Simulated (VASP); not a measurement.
# AlRh (P4/nmm) in VASP: single point with PBEsol

Aim: the single point of AlRh with PBEsol.

All numbers are computed with VASP 6.6.1; they aren't measurements. Logs are shortened: lines on timing, memory, paths and dates and some standing lists are left out, and cuts for length are marked.

## (1) The cell of the first run

Symmetry: P4/nmm, No. 129, tetragonal system. The conventional cell has a = 2.761 Å, b = 2.761 Å, c = 15.215 Å, α = 90.00°, β = 90.00°, γ = 90.00°. Within 3.3 Å of Al (site symmetry 4mm) lie 4 Rh at 2.52 Å and 8 Al at 2.76 to 2.89 Å. Al (site symmetry 4mm) has 12 Al at 2.76 to 2.91 Å within 3.6 Å. Within 3.3 Å of Rh (site symmetry 4mm) lie 4 Al at 2.52 Å and 8 Rh at 2.73 to 2.76 Å. Within 3.5 Å of Rh (site symmetry 4mm) lie 12 Rh at 2.64 to 2.76 Å.

## (2) Single point, PBEsol

File INCAR:

```
ALGO = Normal
EDIFF = 1E-6
ENCUT = 520
GGA = PS
ISIF = 2
ISMEAR = 0
LASPH = True
LCHARG = False
LREAL = False
LWAVE = False
NBANDS = 46
NELM = 100
PREC = Accurate
SIGMA = 0.1
```

File KPOINTS:

```
k-points
0
Gamma
  12 12 4
```

File POSCAR:

```
AlRh
1.0
    2.7605575843      0.0000000000      0.0000000000
    0.0000000000      2.7605575843      0.0000000000
    0.0000000000      0.0000000000     15.2154761401
Al Rh
4 4
Direct
    0.0000000000      0.0000000000     -0.0238523054
    0.5000000000      0.5000000000      0.1164712141
    0.0000000000      0.0000000000      0.2585287859
    0.5000000000      0.5000000000      0.3988523054
    0.0000000000      0.0000000000      0.5040199533
    0.5000000000      0.5000000000      0.6291055611
    0.0000000000      0.0000000000      0.7458944389
    0.5000000000      0.5000000000      0.8709800467
```

Potentials or basis: VASP PAW PBE potentials, release 64 (Al, Rh_pv).

Launch:

```sh
$ cat potpaw_PBE.64/Al/POTCAR potpaw_PBE.64/Rh_pv/POTCAR > POTCAR
$ mpirun -np 1 vasp_std > vasp.out
```

OUTCAR:

```text
EDIFF = 1E-6
   ENCUT = 520
   GGA = PS
   ISIF = 2
   ISMEAR = 0
   LASPH = True
   LREAL = False
   NELM = 100
   PREC = Accurate

 ion  position               nearest neighbor table
   1  0.000  0.000  0.976-   8 2.52   8 2.52   8 2.52   8 2.52   2 2.89   2 2.89   2 2.89   2 2.89

   2  0.500  0.500  0.116-   1 2.89   1 2.89   1 2.89   1 2.89   3 2.91   3 2.91   3 2.91   3 2.91

   3  0.000  0.000  0.259-   4 2.89   4 2.89   4 2.89   4 2.89   2 2.91   2 2.91   2 2.91   2 2.91
[... 7 lines left out ...]
   7  0.000  0.000  0.746-   6 2.64   6 2.64   6 2.64   6 2.64   8 2.73   8 2.73   8 2.73   8 2.73

   8  0.500  0.500  0.871-   1 2.52   1 2.52   1 2.52   1 2.52   7 2.73   7 2.73   7 2.73   7 2.73

  LATTYP: Found a simple tetragonal cell.
 ALAT       =     2.7605575843
 C/A-ratio  =     5.5117401740

  Lattice vectors:

 A1 = (   2.7605575843,   0.0000000000,   0.0000000000)
 A2 = (   0.0000000000,   2.7605575843,   0.0000000000)
 A3 = (   0.0000000000,   0.0000000000,  15.2154761401)

Analysis of symmetry for initial positions (statically):
=====================================================================
 Subroutine PRICEL returns:
 Original cell was already a primitive cell.

 Routine SETGRP: Setting up the symmetry group for a
 simple tetragonal supercell.

 Subroutine GETGRP returns: Found 16 space group operations
 (whereof  8 operations were pure point group operations)
 out of a pool of 16 trial point group operations.

The static configuration has the point symmetry C_4v.
 The point group associated with its full space group is D_4h.

Analysis of symmetry for dynamics (positions and initial velocities):
=====================================================================
 Subroutine PRICEL returns:
 Original cell was already a primitive cell.

 Routine SETGRP: Setting up the symmetry group for a
 simple tetragonal supercell.

 Subroutine GETGRP returns: Found 16 space group operations
 (whereof  8 operations were pure point group operations)
 out of a pool of 16 trial point group operations.

The dynamic configuration has the point symmetry C_4v.
 The point group associated with its full space group is D_4h.

 Subroutine INISYM returns: Found 16 space group operations
 (whereof  8 operations are pure point group operations),
 and found     1 'primitive' translations

----------------------------------------------------------------------------------------
[... 105 lines left out ...]
   EDIFF  = 0.1E-05   stopping-criterion for ELM
   LREAL  =      F    real-space projection
   EDIFFG = 0.1E-04   stopping-criterion for IOM
   NSW    =      0    number of steps for IOM
   IBRION =     -1    ionic relax: 0-MD 1-quasi-New 2-CG
   NFREE  =      0    steps in history (QN), initial steepest desc. (CG)
   ISIF   =      2    stress and relaxation
   ISYM   =      2    0-nonsym 1-usesym 2-fastsym
   POTIM  = 0.5000    time-step for ionic-motion
   TEBEG  =    0.0;   TEEND  =   0.0 temperature during run
   PSTRESS=    0.0 pullay stress
   NELECT =      72.0000    total number of electrons
   NUPDOWN=      -1.0000    fix difference up-down
   EMIN   =  10.00;   EMAX   =-10.00  energy-range for DOS
   EFERMI =   0.00;   METHOD = LEGACY
   ISMEAR =     0;   SIGMA  =   0.10  broadening in eV -4-tet -1-fermi 0-gaus
   EFERMI_NEDOS =   21; number of points for ismear=-14 and -15
   IALGO  =     38    algorithm
   IMIX   =      4    mixing-type and parameters
     AMIX     =   0.40;   BMIX     =  1.00
     AMIX_MAG =   1.60;   BMIX_MAG =  1.00
  volume/ion in A,a.u.               =      14.49        97.81
  Fermi-wavevector in a.u.,A,eV,Ry     =   1.396666  2.639316 26.540563  1.950676
  Thomas-Fermi vector in A             =   2.519998
   LORBIT       =      0    0 simple, 1 ext, 2 COOP (PROOUT), +10 PAW based schemes
   GGA     = PS    functional components
   LHFCALC =     F    Hartree Fock is set to
   AEXX    =    0.0000 exact exchange contribution
   IVDW    =     0    specifies the selected vdW correction
   LEPSILON=     F    determine dielectric tensor
   LRPA    =     F    only Hartree local field effects (RPA)
 non-spin polarized calculation
 Gauss-broadening in eV      SIGMA  =   0.10
  energy-cutoff  :      520.00
  volume of cell :      115.95
 maximum number of plane-waves:      3157
 NGX is ok and might be reduce to    24
   NGX = 11   NGY = 11   NGZ = 57

 number of electron      72.0000023 magnetization

 Free energy of the ion-electron system (eV)
  ---------------------------------------------------
  ext. energy  EPLUGINS =         0.00000000
  ---------------------------------------------------
  free energy    TOTEN  =       -50.73386030 eV

  energy without entropy =      -50.70286656  energy(sigma->0) =      -50.71836343

 E-fermi :  10.1014     XC(G=0): -12.2658

 val. band max:       10.0988439175   @ k =   0.4167   0.2500   0.5000
 cond. band min:      10.1016368720   @ k =   0.1667   0.0000   0.0000
 fundamental gap:      0.0027929544
 Fermi energy:        10.1014306499

 k-point     1 :       0.0000    0.0000    0.0000
  band No.  band energies     occupation
      1     -36.7378      2.00000
      2     -36.4786      2.00000
      3     -36.4786      2.00000
      4     -36.4603      2.00000
      5     -36.3049      2.00000
      6     -36.3049      2.00000
[... 1165 lines left out ...]
     45      14.3636      0.00000
     46      14.7020      0.00000

 [... further k-points ...]
[... 5 lines left out ...]
  --------------------------------------------------------------------------------------
  -------------------------------------------------------------------------------------
  Total        0.0424071      0.0424071      0.0070976      0.0000000      0.0000000      0.0000000
  in kB        0.5859630      0.5859630      0.0980720      0.0000000      0.0000000      0.0000000
  external PRESSURE =       0.4233327 kB  Pullay stress =       0.0000000 kB

 VOLUME and BASIS-vectors are now :
 -----------------------------------------------------------------------------
  energy-cutoff  :      520.00
  volume of cell :      115.95
      direct lattice vectors                 reciprocal lattice vectors
     2.760557584  0.000000000  0.000000000     0.362245659  0.000000000  0.000000000
     0.000000000  2.760557584  0.000000000     0.000000000  0.362245659  0.000000000
     0.000000000  0.000000000 15.215476140     0.000000000  0.000000000  0.065722557

 POSITION                                       TOTAL-FORCE (eV/Angst)
 -----------------------------------------------------------------------------------
      0.00000      0.00000     14.85255        -0.000000     -0.000000      0.017631
      1.38028      1.38028      1.77216        -0.000000      0.000000     -0.002158
      0.00000      0.00000      3.93364        -0.000000     -0.000000      0.002158
      1.38028      1.38028      6.06873        -0.000000     -0.000000     -0.017631
      0.00000      0.00000      7.66890        -0.000000     -0.000000      0.022117
      1.38028      1.38028      9.57214         0.000000      0.000000     -0.000632
      0.00000      0.00000     11.34914        -0.000000     -0.000000      0.000632
      1.38028      1.38028     13.25238        -0.000000      0.000000     -0.022117
 -----------------------------------------------------------------------------------
    total drift:                                0.000000     -0.000000     -0.000000

  FREE ENERGIE OF THE ION-ELECTRON SYSTEM (eV)
  ---------------------------------------------------
  free  energy   TOTEN  =       -50.7338603035 eV

  energy  without entropy=      -50.7028665563  energy(sigma->0) =      -50.71836343
```

Wall time 7.1 min (1 thread of Intel Xeon 6975P-C, shared host); peak memory 0.46 GiB.

Results:

```
Free energy            : -50.7339 eV
Pressure               : 0.0 GPa
Largest force          : 0.022 eV/Å
Band gap on the k mesh : zero (band 36 reaches 10.77 eV, above the bottom of band 37 at 9.71 eV)
```

Forces on the atoms (eV/Å):
```
Al   0.000  0.000  0.018
Al   0.000  0.000 -0.002
Al   0.000  0.000  0.002
Al   0.000  0.000 -0.018
Rh   0.000  0.000  0.022
Rh   0.000  0.000 -0.001
Rh   0.000  0.000  0.001
Rh   0.000  0.000 -0.022
```

Caveat: the PAW data sets were made with another functional, which shifts forces and pressure a little.
